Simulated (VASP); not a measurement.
# A VASP study of CoCuAs2 (PBE + U): structure first, properties next, part 9 of 11

What structure does CoCuAs2 take at this level, and what are its properties? The cell is invented: it takes the structure of a Materials Project entry for CoNiAs2 (space group 164 there), with some of its atoms replaced by other elements, volume scaled by an estimate. It may not be a known or stable phase.

VASP 6.6.1, plane waves and PAW; the level of theory is named at each step.

Still holding for the runs below: The cell holds one magnetic atom, so no antiferromagnetic order fits into it. The k-mesh is coarse for a metal. A U on the itinerant d states of such a compound is hard to justify; it moves the bands at the Fermi level and favours large moments.

So far, moment of the cell, from the last line of the log (μB): step 2 (rough relaxation of the start cell) -1.30; step 4 (second relaxation) -0.998; step 5 (single point with fields (PBE + U)) -0.952; step 7 (density of states (PBE + U)) -1.11; step 9 (volume scan with PBE + U, volume scale 0.94) -0.851.

### 10. Volume scan with PBE + U, volume scale 0.96

Level of this step: PBE, DFT+U (Co d 4.5 eV, Cu d 5 eV), spin-polarised from a ferromagnetic start; plane waves and PAW (As, Cu, Co); invented cell (VASP).

INCAR reads:

```
SYSTEM = CoCuAs2
PREC = Accurate
ENCUT = 400
EDIFF = 1E-06
NELM = 100
ISMEAR = 0
SIGMA = 0.05
LREAL = .FALSE.
ALGO = Normal
GGA = PE
NBANDS = 23
ISPIN = 2
MAGMOM = 0.086 0.086 0.004 -1.281
LDAU = .TRUE.
LDAUTYPE = 2
LDAUL = -1 2 2
LDAUU = 0 5 4.5
LDAUJ = 0 0 0
LDAUPRINT = 1
LASPH = .TRUE.
LMAXMIX = 4
LORBIT = 11
LWAVE = .FALSE.
LCHARG = .FALSE.
KPAR = 2
ISIF = 2
```

POSCAR reads:

```
CoCuAs2
1.0
    3.7273976237      0.0000000000      0.0000000000
   -1.8636988118      3.2280211525      0.0000000000
    0.0000000000      0.0000000000      4.9352547067
As Cu Co
2 1 1
Direct
    0.6666666700      0.3333333300      0.2864389183
    0.3333333300      0.6666666700      0.7135610817
    0.0000000000      0.0000000000      0.0000000000
    0.0000000000      0.0000000000      0.5000000000
```

KPOINTS reads:

```
Automatic mesh
0
Gamma
6 6 4
0 0 0
```

Potentials, in the order of the species: As, Cu and Co (PBE family, release 64).

Started as:

```sh
$ mpirun -np 2 vasp_std
```

The program printed:

```text
[... set-up lines as in an earlier step ...]
 entering main loop
       N       E                     dE             d eps       ncg     rms          rms(c)
DAV:   1     0.179535154426E+03    0.17954E+03   -0.11218E+04  2232   0.128E+03
DAV:   2    -0.403114560554E+01   -0.18357E+03   -0.17337E+03  2271   0.276E+02
DAV:   3    -0.154660850953E+02   -0.11435E+02   -0.11040E+02  2800   0.865E+01
DAV:   4    -0.157469885374E+02   -0.28090E+00   -0.28035E+00  2434   0.130E+01
DAV:   5    -0.157564110018E+02   -0.94225E-02   -0.94215E-02  3219   0.258E+00    0.113E+01
DAV:   6    -0.162667877677E+02   -0.51038E+00   -0.11392E+01  2587   0.842E+01    0.997E+00
DAV:   7    -0.153161001422E+02    0.95069E+00   -0.77296E+00  2668   0.513E+01    0.649E+00
DAV:   8    -0.150753548003E+02    0.24075E+00   -0.17657E+00  2755   0.375E+01    0.243E+00
DAV:   9    -0.151047184435E+02   -0.29364E-01   -0.33545E-01  3692   0.119E+01    0.142E+00
DAV:  10    -0.151165828388E+02   -0.11864E-01   -0.36382E-02  3337   0.303E+00    0.890E-01
DAV:  11    -0.151288654624E+02   -0.12283E-01   -0.32167E-02  3879   0.293E+00    0.504E-01
DAV:  12    -0.151345550634E+02   -0.56896E-02   -0.22029E-02  4012   0.254E+00    0.280E-01
DAV:  13    -0.151363316677E+02   -0.17766E-02   -0.72253E-03  4077   0.121E+00    0.163E-01
DAV:  14    -0.151369030323E+02   -0.57136E-03   -0.31994E-03  3859   0.834E-01    0.768E-02
DAV:  15    -0.151372513510E+02   -0.34832E-03   -0.11548E-03  3802   0.295E-01    0.459E-02
DAV:  16    -0.151374949063E+02   -0.24356E-03   -0.53197E-04  3583   0.187E-01    0.397E-02
DAV:  17    -0.151379957869E+02   -0.50088E-03   -0.41693E-03  3724   0.456E-01    0.271E-02
DAV:  18    -0.151381828425E+02   -0.18706E-03   -0.22268E-03  3676   0.277E-01    0.143E-02
DAV:  19    -0.151382015494E+02   -0.18707E-04   -0.85128E-05  2948   0.533E-02    0.702E-03
DAV:  20    -0.151382097710E+02   -0.82215E-05   -0.16798E-04  3010   0.826E-02    0.434E-03
DAV:  21    -0.151382101848E+02   -0.41382E-06   -0.11439E-05  2087   0.296E-02    0.187E-03
DAV:  22    -0.151382100548E+02    0.12999E-06   -0.10874E-06  1154   0.129E-02
   1 F= -.15138210E+02 E0= -.15137397E+02  d E =-.162661E-02  mag=    -0.9568
```

It took 16 s on 2 MPI ranks of Intel Xeon 6975P-C (Granite Rapids), shared host; peak memory 0.34 GiB.

OUTCAR, selected parts (step 10):

```text
   ENCUT  =  400.0 eV  29.40 Ry    5.42 a.u.   6.08  6.08  8.05*2*pi/ulx,y,z

   NELECT =      30.0000    total number of electrons

atom =   3  type =  2  l = 2

 onsite density matrix

spin component  1

  0.9345  0.0000 -0.0000 -0.0094 -0.0000
  0.0000  0.9484 -0.0000  0.0000 -0.0094
 -0.0000 -0.0000  0.9071  0.0000  0.0000
 -0.0094  0.0000  0.0000  0.9484 -0.0000
 -0.0000 -0.0094  0.0000 -0.0000  0.9345

spin component  2

  0.9401  0.0000 -0.0000 -0.0083 -0.0000
  0.0000  0.9396 -0.0000  0.0000 -0.0083
 -0.0000 -0.0000  0.9432  0.0000  0.0000
 -0.0083  0.0000  0.0000  0.9396 -0.0000
 -0.0000 -0.0083  0.0000 -0.0000  0.9401

 occupancies and eigenvectors

  o =  0.9071  v = -0.0000  0.0000 -1.0000 -0.0000  0.0000  0.0000  0.0000  0.0000  0.0000  0.0000      0.0000  0.0000  0.0000  0.0000  0.0000  0.0000  0.0000  0.0000  0.0000  0.0000
  o =  0.9298  v =  0.8929 -0.0001 -0.0000  0.4502 -0.0002  0.0000  0.0000  0.0000  0.0000  0.0000      0.0000  0.0000  0.0000  0.0000  0.0000  0.0000  0.0000  0.0000  0.0000  0.0000
  o =  0.9298  v =  0.0002  0.4502  0.0000  0.0001  0.8929  0.0000  0.0000  0.0000  0.0000  0.0000      0.0000  0.0000  0.0000  0.0000  0.0000  0.0000  0.0000  0.0000  0.0000  0.0000
  o =  0.9315  v =  0.0000  0.0000  0.0000  0.0000  0.0000  0.6970 -0.0001  0.0000  0.7171 -0.0001      0.0000  0.0000  0.0000  0.0000  0.0000  0.0000  0.0000  0.0000  0.0000  0.0000
  o =  0.9315  v =  0.0000  0.0000  0.0000  0.0000  0.0000 -0.0001 -0.7171  0.0000 -0.0001 -0.6970      0.0000  0.0000  0.0000  0.0000  0.0000  0.0000  0.0000  0.0000  0.0000  0.0000
  o =  0.9432  v =  0.0000  0.0000  0.0000  0.0000  0.0000  0.0000  0.0000  1.0000 -0.0000 -0.0000      0.0000  0.0000  0.0000  0.0000  0.0000  0.0000  0.0000  0.0000  0.0000  0.0000
  o =  0.9482  v =  0.0000  0.0000  0.0000  0.0000  0.0000  0.7171  0.0001 -0.0000 -0.6970 -0.0001      0.0000  0.0000  0.0000  0.0000  0.0000  0.0000  0.0000  0.0000  0.0000  0.0000
  o =  0.9482  v =  0.0000  0.0000  0.0000  0.0000  0.0000  0.0001 -0.6970  0.0000 -0.0001  0.7171      0.0000  0.0000  0.0000  0.0000  0.0000  0.0000  0.0000  0.0000  0.0000  0.0000
  o =  0.9532  v =  0.4502  0.0002 -0.0000 -0.8929 -0.0001  0.0000  0.0000  0.0000  0.0000  0.0000      0.0000  0.0000  0.0000  0.0000  0.0000  0.0000  0.0000  0.0000  0.0000  0.0000
  o =  0.9532  v =  0.0001 -0.8929  0.0000 -0.0002  0.4502  0.0000  0.0000  0.0000  0.0000  0.0000      0.0000  0.0000  0.0000  0.0000  0.0000  0.0000  0.0000  0.0000  0.0000  0.0000

atom =   4  type =  3  l = 2

 onsite density matrix

spin component  1

  0.7224 -0.0000 -0.0000  0.2044 -0.0000
 -0.0000  0.6663  0.0000  0.0000  0.2044
 -0.0000  0.0000  0.4710 -0.0000  0.0000
  0.2044  0.0000 -0.0000  0.6663  0.0000
 -0.0000  0.2044  0.0000  0.0000  0.7224

spin component  2

  0.8565 -0.0000 -0.0000  0.0540 -0.0000
 -0.0000  0.8739  0.0000  0.0000  0.0540
 -0.0000  0.0000  0.9126 -0.0000  0.0000
  0.0540  0.0000 -0.0000  0.8739  0.0000
 -0.0000  0.0540  0.0000  0.0000  0.8565

 occupancies and eigenvectors

  o =  0.4710  v =  0.0000  0.0000  1.0000 -0.0000 -0.0000  0.0000  0.0000  0.0000  0.0000  0.0000      0.0000  0.0000  0.0000  0.0000  0.0000  0.0000  0.0000  0.0000  0.0000  0.0000
  o =  0.4880  v = -0.6572 -0.0002  0.0000  0.7537  0.0001  0.0000  0.0000  0.0000  0.0000  0.0000      0.0000  0.0000  0.0000  0.0000  0.0000  0.0000  0.0000  0.0000  0.0000  0.0000
  o =  0.4880  v = -0.0001  0.7537 -0.0000  0.0002 -0.6572  0.0000  0.0000  0.0000  0.0000  0.0000      0.0000  0.0000  0.0000  0.0000  0.0000  0.0000  0.0000  0.0000  0.0000  0.0000
  o =  0.8105  v =  0.0000  0.0000  0.0000  0.0000  0.0000  0.7612  0.0001  0.0000 -0.6485 -0.0002      0.0000  0.0000  0.0000  0.0000  0.0000  0.0000  0.0000  0.0000  0.0000  0.0000
  o =  0.8105  v =  0.0000  0.0000  0.0000  0.0000  0.0000  0.0002 -0.6485 -0.0000 -0.0001  0.7612      0.0000  0.0000  0.0000  0.0000  0.0000  0.0000  0.0000  0.0000  0.0000  0.0000
  o =  0.9006  v = -0.7537  0.0001  0.0000 -0.6572  0.0002  0.0000  0.0000  0.0000  0.0000  0.0000      0.0000  0.0000  0.0000  0.0000  0.0000  0.0000  0.0000  0.0000  0.0000  0.0000
  o =  0.9006  v =  0.0002  0.6572  0.0000  0.0001  0.7537  0.0000  0.0000  0.0000  0.0000  0.0000      0.0000  0.0000  0.0000  0.0000  0.0000  0.0000  0.0000  0.0000  0.0000  0.0000
  o =  0.9126  v =  0.0000  0.0000  0.0000  0.0000  0.0000  0.0000 -0.0000  1.0000  0.0000 -0.0000      0.0000  0.0000  0.0000  0.0000  0.0000  0.0000  0.0000  0.0000  0.0000  0.0000
  o =  0.9199  v =  0.0000  0.0000  0.0000  0.0000  0.0000  0.6485 -0.0002 -0.0000  0.7612 -0.0001      0.0000  0.0000  0.0000  0.0000  0.0000  0.0000  0.0000  0.0000  0.0000  0.0000
  o =  0.9199  v =  0.0000  0.0000  0.0000  0.0000  0.0000  0.0001  0.7612  0.0000  0.0002  0.6485      0.0000  0.0000  0.0000  0.0000  0.0000  0.0000  0.0000  0.0000  0.0000  0.0000

 E-fermi :   7.3036

 spin component 1
 k-point     1 :       0.0000    0.0000    0.0000
  band No.  band energies     occupation
    ...
      8       3.0775      1.00000
      9       4.3302      1.00000
     10       4.3302      1.00000
     11       5.8027      1.00000
     12       5.8027      1.00000
     13       7.7676      0.00000
     14       7.7676      0.00000
     15       8.2857      0.00000
     16       9.4822      0.00000
     17      10.4438      0.00000
    ...

 k-point     2 :       0.1667   -0.0000    0.0000
  band No.  band energies     occupation
    ...
     10       4.3766      1.00000
     11       5.6526      1.00000
     12       5.7150      1.00000
     13       6.0823      1.00000
     14       7.1197      1.00000
     15       8.2159      0.00000
     16       9.3031      0.00000
     17      10.0829      0.00000
     18      10.8478      0.00000
     19      12.5335      0.00000
    ...

  Total        0.9782016      0.9782017      1.7579119      0.0000000      0.0000000     -0.0000000
  in kB       26.3929103     26.3929122     47.4303163      0.0000000      0.0000000     -0.0000000
  external PRESSURE =      33.4053796 kB  Pullay stress =       0.0000000 kB

 POSITION                                       TOTAL-FORCE (eV/Angst)
 -----------------------------------------------------------------------------------
      1.86370      1.07601      1.41365         0.000000      0.000000     -0.039924
     -0.00000      2.15201      3.52161        -0.000000     -0.000000      0.039924
      0.00000      0.00000      0.00000        -0.000000      0.000000      0.000000
      0.00000      0.00000      2.46763        -0.000000      0.000000      0.000000
 -----------------------------------------------------------------------------------
    total drift:                                0.000000     -0.000000      0.000000

  FREE ENERGIE OF THE ION-ELECTRON SYSTEM (eV)
  ---------------------------------------------------
  free  energy   TOTEN  =       -15.1382100548 eV

  energy  without entropy=      -15.1365834418  energy(sigma->0) =      -15.13739675

 magnetization (x)
# of ion       s       p       d       tot
------------------------------------------
    1       -0.010   0.060   0.002   0.052
    2       -0.010   0.060   0.002   0.052
    3        0.003   0.017  -0.030  -0.010
    4       -0.004  -0.014  -1.125  -1.144
--------------------------------------------------
tot         -0.022   0.123  -1.151  -1.050

[... 3 parts as in an earlier step ...]

[... 18 further parts left out ...]
```

This step gave:

| Item | Value |
| --- | --- |
| SCF cycles | 22 |
| free energy (TOTEN) | -15.14 eV |
| energy at zero smearing | -15.14 eV |
| Fermi energy | 7.304 eV |
| pressure | 3.341 GPa |
| moment of the cell, from the last line of the log | -0.9568 μB |

Spin moment in the PAW sphere by atom:

```tsv
atom	spin moment in the PAW sphere (μB)
As1	0.05
As2	0.05
Cu3	-0.01
Co4	-1.14
```

The pressure falls from 5.74 to 3.34 GPa.

The run ends at a pressure of 3.34 GPa, with forces up to 0.040 eV/Å.

### 11. Volume scan with PBE + U, volume scale 0.98

INCAR is that of step 10.

POSCAR reads:

```
CoCuAs2
1.0
    3.7531046266      0.0000000000      0.0000000000
   -1.8765523132      3.2502840708      0.0000000000
    0.0000000000      0.0000000000      4.9692920216
As Cu Co
2 1 1
Direct
    0.6666666700      0.3333333300      0.2864389183
    0.3333333300      0.6666666700      0.7135610817
    0.0000000000      0.0000000000      0.0000000000
    0.0000000000      0.0000000000      0.5000000000
```

KPOINTS is that of step 10.

Started as:

```sh
$ mpirun -np 2 vasp_std
```

The program printed:

```text
[... set-up lines as in an earlier step ...]
 entering main loop
       N       E                     dE             d eps       ncg     rms          rms(c)
DAV:   1     0.178201016666E+03    0.17820E+03   -0.11199E+04  2240   0.126E+03
DAV:   2    -0.405023931906E+01   -0.18225E+03   -0.17206E+03  2257   0.275E+02
DAV:   3    -0.154355871388E+02   -0.11385E+02   -0.10966E+02  2814   0.863E+01
DAV:   4    -0.157316838570E+02   -0.29610E+00   -0.29552E+00  2453   0.132E+01
[...]
DAV:  46    -0.151616007925E+02   -0.90287E-05   -0.79274E-06  1217   0.269E-02    0.308E-02
DAV:  47    -0.151615783514E+02    0.22441E-04   -0.54559E-05  2389   0.643E-02    0.323E-02
DAV:  48    -0.151615786563E+02   -0.30493E-06   -0.18183E-06  1702   0.100E-02
   1 F= -.15161579E+02 E0= -.15160307E+02  d E =-.254405E-02  mag=    -0.9903
```

It took 36 s on 2 MPI ranks; peak memory 0.35 GiB.

Parts of OUTCAR (step 11):

```text
  Total        0.3825792      0.3825792      0.9121323      0.0000000      0.0000000     -0.0000000
  in kB       10.1117288     10.1117296     24.1080405      0.0000000      0.0000000     -0.0000000
  external PRESSURE =      14.7771663 kB  Pullay stress =       0.0000000 kB

 POSITION                                       TOTAL-FORCE (eV/Angst)
 -----------------------------------------------------------------------------------
      1.87655      1.08343      1.42340        -0.000000      0.000000     -0.011561
     -0.00000      2.16686      3.54589         0.000000     -0.000000      0.011561
      0.00000      0.00000      0.00000         0.000000      0.000000     -0.000000
      0.00000      0.00000      2.48465         0.000000      0.000000     -0.000000
 -----------------------------------------------------------------------------------
    total drift:                               -0.000000     -0.000000      0.000000

  FREE ENERGIE OF THE ION-ELECTRON SYSTEM (eV)
  ---------------------------------------------------
  free  energy   TOTEN  =       -15.1615786563 eV

  energy  without entropy=      -15.1590346024  energy(sigma->0) =      -15.16030663

 magnetization (x)
# of ion       s       p       d       tot
------------------------------------------
    1       -0.009   0.078   0.002   0.071
    2       -0.009   0.078   0.002   0.071
    3        0.003   0.019  -0.021   0.001
    4       -0.005  -0.013  -1.245  -1.263
--------------------------------------------------
tot         -0.020   0.163  -1.263  -1.119

[... 1 part as in an earlier step ...]

[... 2 further parts left out ...]
[key lines of the parts left out:]
E-fermi :   7.0970
```

Spin moment in the PAW sphere by atom:

```tsv
atom	spin moment in the PAW sphere (μB)
As1	0.07
As2	0.07
Cu3	0.00
Co4	-1.26
```

The pressure falls from 3.34 to 1.48 GPa.

The run ends at a pressure of 1.48 GPa, with forces up to 0.012 eV/Å.

(Part 9 of 11 ends here.)

[Lines on the potential files, build, host, timing and source positions are cut from VASP's logs without a mark.]

[Logs are printed without paths, hosts, clocks, repeated set-up lines and the standing remarks that a program may print on its own settings, such as how far it seeks lower states.]

[Hosts, paths, dates, database ids (printed as entryN), source tags and the programs' standing remarks are cut or masked in the printed files.]

[A measured line is paired with the nearest computed mode of its activity, which favours agreement.]

[In band tables of VASP the shares of atoms and orbitals are scaled to a sum of 1 inside the atoms' spheres.]
